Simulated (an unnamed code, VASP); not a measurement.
# Zn24Sb8N23 (V_N hop (3.2 A)) in two plane-wave programs, part 3 of 3

One calculation is typed for both programs; each brings its own data sets. How far apart do they land? Of the first pair: The structure shown is the start of the unnamed-code relaxation below; VASP solves that cell, so the two are compared at the walk's first step.

VASP 6.6.1 and the unnamed code.

So far. Step 6 (VASP: single point, PBEsol, relaxed atoms in a fixed …): The run ends at a pressure of -0.02 GPa, with forces up to 0.13 eV/Å. Step 8 (VASP: single point, r2SCAN): The run ends at a pressure of -2.78 GPa, with forces up to 0.23 eV/Å.

### Step 9. The unnamed code: single point, r2SCAN

Level of this step: the unnamed code beside VASP: Kohn-Sham DFT, plane waves, r2SCAN (unnamed code).

The same cell, functional and mesh now go to the unnamed code.

The cell is taken from a series of runs on this material, whose earlier steps may have relaxed, scaled, displaced or heated it; both programs get it as it stands.

input.yaml reads:

```yaml
crystal:
  lattice:
    - [6.75971426, -6.53433939, 0.00612541]
    - [6.75971426, 6.53433939, 0.00612541]
    - [-6.39637934, 0.0, 9.04065438]
  atoms:
    - { symbol: Zn, position: [0.17618769, 0.17618495, 0.44209833] }
    - { symbol: Zn, position: [0.33640969, 0.11893591, 0.24012206] }
    - { symbol: Zn, position: [0.11896265, 0.33645134, 0.24013462] }
    - { symbol: Sb, position: [0.48834512, 0.48834693, 0.48454624] }
    - { symbol: "N", position: [0.02891906, 0.29397407, 0.35479799] }
    - { symbol: "N", position: [0.29395078, 0.02889388, 0.35476633] }
    - { symbol: "N", position: [0.14854613, 0.14856742, 0.09335188] }
    - { symbol: Zn, position: [0.17857258, 0.1785618, 0.94211189] }
    - { symbol: Zn, position: [0.34030987, 0.12241201, 0.74349782] }
    - { symbol: Zn, position: [0.12238042, 0.34033727, 0.74348615] }
    - { symbol: Sb, position: [0.47094616, 0.47097995, 1.00225012] }
    - { symbol: "N", position: [0.02825201, 0.29426529, 0.85352693] }
    - { symbol: "N", position: [0.29427496, 0.02824211, 0.85353093] }
    - { symbol: "N", position: [0.15059405, 0.1506113, 0.59676764] }
    - { symbol: Zn, position: [0.17783917, 0.67833932, 0.44028143] }
    - { symbol: Zn, position: [0.33667579, 0.62240992, 0.23399624] }
    - { symbol: Zn, position: [0.12101097, 0.84480664, 0.24350779] }
    - { symbol: Sb, position: [0.47103539, 0.97276755, 0.5054846] }
    - { symbol: "N", position: [0.02815466, 0.79251996, 0.35092655] }
    - { symbol: "N", position: [0.287767, 0.52493273, 0.34410937] }
    - { symbol: "N", position: [0.14741857, 0.65678074, 0.09307565] }
    - { symbol: Zn, position: [0.18512909, 0.68303434, 0.94427807] }
    - { symbol: Zn, position: [0.33810158, 0.62081943, 0.74236766] }
    - { symbol: Zn, position: [0.12374422, 0.84264638, 0.73775984] }
    - { symbol: Sb, position: [0.47135366, 0.97002595, 1.00249443] }
    - { symbol: "N", position: [0.02524644, 0.79010164, 0.84266071] }
    - { symbol: "N", position: [0.29260487, 0.52703767, 0.85131067] }
    - { symbol: "N", position: [0.15425933, 0.64967092, 0.59376622] }
    - { symbol: Zn, position: [0.67831082, 0.1778343, 0.44024871] }
    - { symbol: Zn, position: [0.84482752, 0.12101684, 0.24348849] }
    - { symbol: Zn, position: [0.6223818, 0.33666754, 0.23399414] }
    - { symbol: Sb, position: [0.97277851, 0.47104908, 0.50552355] }
    - { symbol: "N", position: [0.52488391, 0.28775747, 0.34406987] }
    - { symbol: "N", position: [0.79252028, 0.02817004, 0.35091148] }
    - { symbol: "N", position: [0.65676476, 0.14741643, 0.09306487] }
    - { symbol: Zn, position: [0.68300014, 0.18514915, 0.94427015] }
    - { symbol: Zn, position: [0.84263692, 0.1237338, 0.73773177] }
    - { symbol: Zn, position: [0.62080653, 0.33813711, 0.74236925] }
    - { symbol: Sb, position: [0.9700507, 0.47135381, 1.0024972] }
    - { symbol: "N", position: [0.52699011, 0.2926375, 0.85129558] }
    - { symbol: "N", position: [0.79008545, 0.02528617, 0.84266615] }
    - { symbol: "N", position: [0.64963885, 0.15427764, 0.59373723] }
    - { symbol: Zn, position: [0.68342815, 0.6834549, 0.41418457] }
    - { symbol: Zn, position: [0.84484113, 0.61909706, 0.23597314] }
    - { symbol: Zn, position: [0.61910574, 0.84484452, 0.23596353] }
    - { symbol: Sb, position: [0.96851168, 0.96852795, 0.50044032] }
    - { symbol: "N", position: [0.52537031, 0.79501244, 0.35195279] }
    - { symbol: "N", position: [0.79500307, 0.52537096, 0.35197386] }
    - { symbol: "N", position: [0.65243998, 0.65244681, 0.09444229] }
    - { symbol: Zn, position: [0.67664211, 0.67665525, 0.93823998] }
    - { symbol: Zn, position: [0.87397298, 0.60502735, 0.7570505] }
    - { symbol: Zn, position: [0.60499629, 0.87397686, 0.75701657] }
    - { symbol: Sb, position: [0.96595444, 0.96597435, 0.99473911] }
    - { symbol: "N", position: [0.52324123, 0.78739363, 0.84517973] }
    - { symbol: "N", position: [0.7874093, 0.52325145, 0.84520698] }
total_charge: 3
basis:
  ecutwfc: 500
  xc_grid: 2
hamiltonian:
  xc: r2scan
kpoints:
  mp_grid: { grid: [1, 1, 1], shift: [0.25, 0.25, 0.25] }
scf:
  occupations: { method: fixed }
  max_iter: 100
output:
  forces: true
  eigenvalues: true
checkpoint:
  write: "../qp3.start.r2scan.run"
  compress: false
  write_wavefunctions: false
  write_every: 100000
```

Started as:

```
> dft run input.yaml --threads 32 --pin off --max-ram 84787MiB --backend cuda --events-out ev --progress --plain --runs-dir out --max-vram 78GiB
```

The program printed:

```text
[...]
Crystal: 55 atoms, lattice volume = 799.168 Å³
Basis set: ecut = 500 eV, 20277 PW (Γ), exchange–correlation on 144×144×162 points (8 copies of the dense FFT grid, shifted against one another)
Bands: 315, of which v1, the nominal top of the filled ones, is band 260 counted from 1 (259 counted from 0)
[...]
SCF iter   8: F=—  HF=-140684.537665 eV  |F-HF|=—  |Δ(HF+E_count)|=   3.49e-3  Δρ=1.48e-4  dr2=2.58e-4  dr2_τ=3.54e-6  ethr=2.20e-7  ⟨swp⟩=2.0  Hψ=463  notcnv=0  defer=37
SCF iter   9: F=—  HF=-140684.537725 eV  |F-HF|=—  |Δ(HF+E_count)|=   5.97e-5  Δρ=8.23e-5  dr2=5.90e-5  dr2_τ=4.50e-6  ethr=4.97e-8  ⟨swp⟩=2.0  Hψ=485  notcnv=0  defer=36
[...]
SCF 1 converged in 13 iterations: F = -140684.540487 eV  dr2 = 6.81e-8
[...]
SCF converged after 13 iterations
[...]
--- Band table (eV) ---
[...]
```

Wall time 1.6 s (1 × NVIDIA GB200 (shared by up to 2 runs) with 32 threads of Arm Neoverse V2, shared host); peak memory 1.4 GiB.

### Step 10. Comparison

What differs besides the data sets and the points named for the pairs above, as far as they apply: VASP keeps PBE cores, the unnamed code makes them for the functional; the cutoff is 500 eV in the unnamed code and 580 eV in VASP (PREC = Accurate, projectors in real space). Total energies have different zeros and are not compared.

Both answers:

```csv
quantity,unnamed code,VASP,difference
gap on the k mesh (eV),0.388,0.382,+0.006
```

Forces on 9 of the 55 atoms, those with the largest forces and the largest differences (eV/Å; atoms numbered as in POSCAR):

| atom | unnamed code x, y, z | VASP x, y, z |
| --- | --- | --- |
| Zn19 | 0.016, -0.004, 0.045 | 0.001, -0.003, 0.144 |
| Sb25 | -0.019, -0.001, -0.334 | -0.005, -0.001, -0.192 |
| Sb26 | 0.180, -0.001, -0.152 | 0.111, -0.001, -0.089 |
| Sb27 | 0.214, 0.001, -0.151 | 0.138, -0.004, -0.089 |
| Sb29 | 0.213, 0.000, -0.155 | 0.139, 0.006, -0.094 |
| N40 | 0.016, -0.213, 0.179 | 0.018, -0.188, 0.124 |
| N44 | -0.221, -0.009, -0.080 | -0.206, -0.004, -0.089 |
| N45 | 0.015, 0.213, 0.181 | 0.017, 0.187, 0.126 |
| N52 | -0.018, -0.086, 0.140 | 0.002, -0.170, 0.090 |

The forces differ by 32 meV/Å r.m.s., which is 37.6 % of the r.m.s. force of 0.086 eV/Å (both taken over all components). A gap on the mesh is an upper bound, since the band edges may lie between its points. The cell carries a charge of +3 e against a uniform background, so its pressure also hangs on how the neutralising background is counted, and in a defect's cell a gap may be the spacing between its levels.

### Step 11. Summary of results

```yaml
r_m_s_force_difference_single_point_pbesol_start_cell_pair_1: 7.3 % of the r.m.s. force
r_m_s_force_difference_single_point_pbesol_relaxed_atoms_in_a_fixed_cell_pair_2: 32 meV/Å
r_m_s_force_difference_single_point_r2scan: 32 meV/Å
```

What this shows: The r.m.s. force difference is 32 meV/Å (single point, r2SCAN), beyond the 12 meV/Å picked in this series as the mark of a large difference. The data sets hold unlike numbers of valence electrons (523 in the unnamed code and 443 in VASP and 520 in the unnamed code and 440 in VASP), so part of the differences may come from the potentials. What causes the difference of the single point, PBEsol, start cell, pair 1 pair stays open here. What causes the difference of the single point, PBEsol, relaxed atoms in a fixed cell, pair 2 pair stays open here. What causes the difference of the single point, r2SCAN pair stays open here. How closely two codes agree says nothing of how well the functional describes the real material.

[Lines on the potential files, build, host, timing and source positions are cut from VASP's logs without a mark.]

[Logs are printed without paths, hosts, clocks, repeated set-up lines and the standing remarks that a program may print on its own settings, such as how far it seeks lower states.]

[Hosts, paths, dates, database ids (printed as entryN), source tags and the programs' standing remarks are cut or masked in the printed files.]

[VASP runs that did not converge can be left out without a line of their own.]
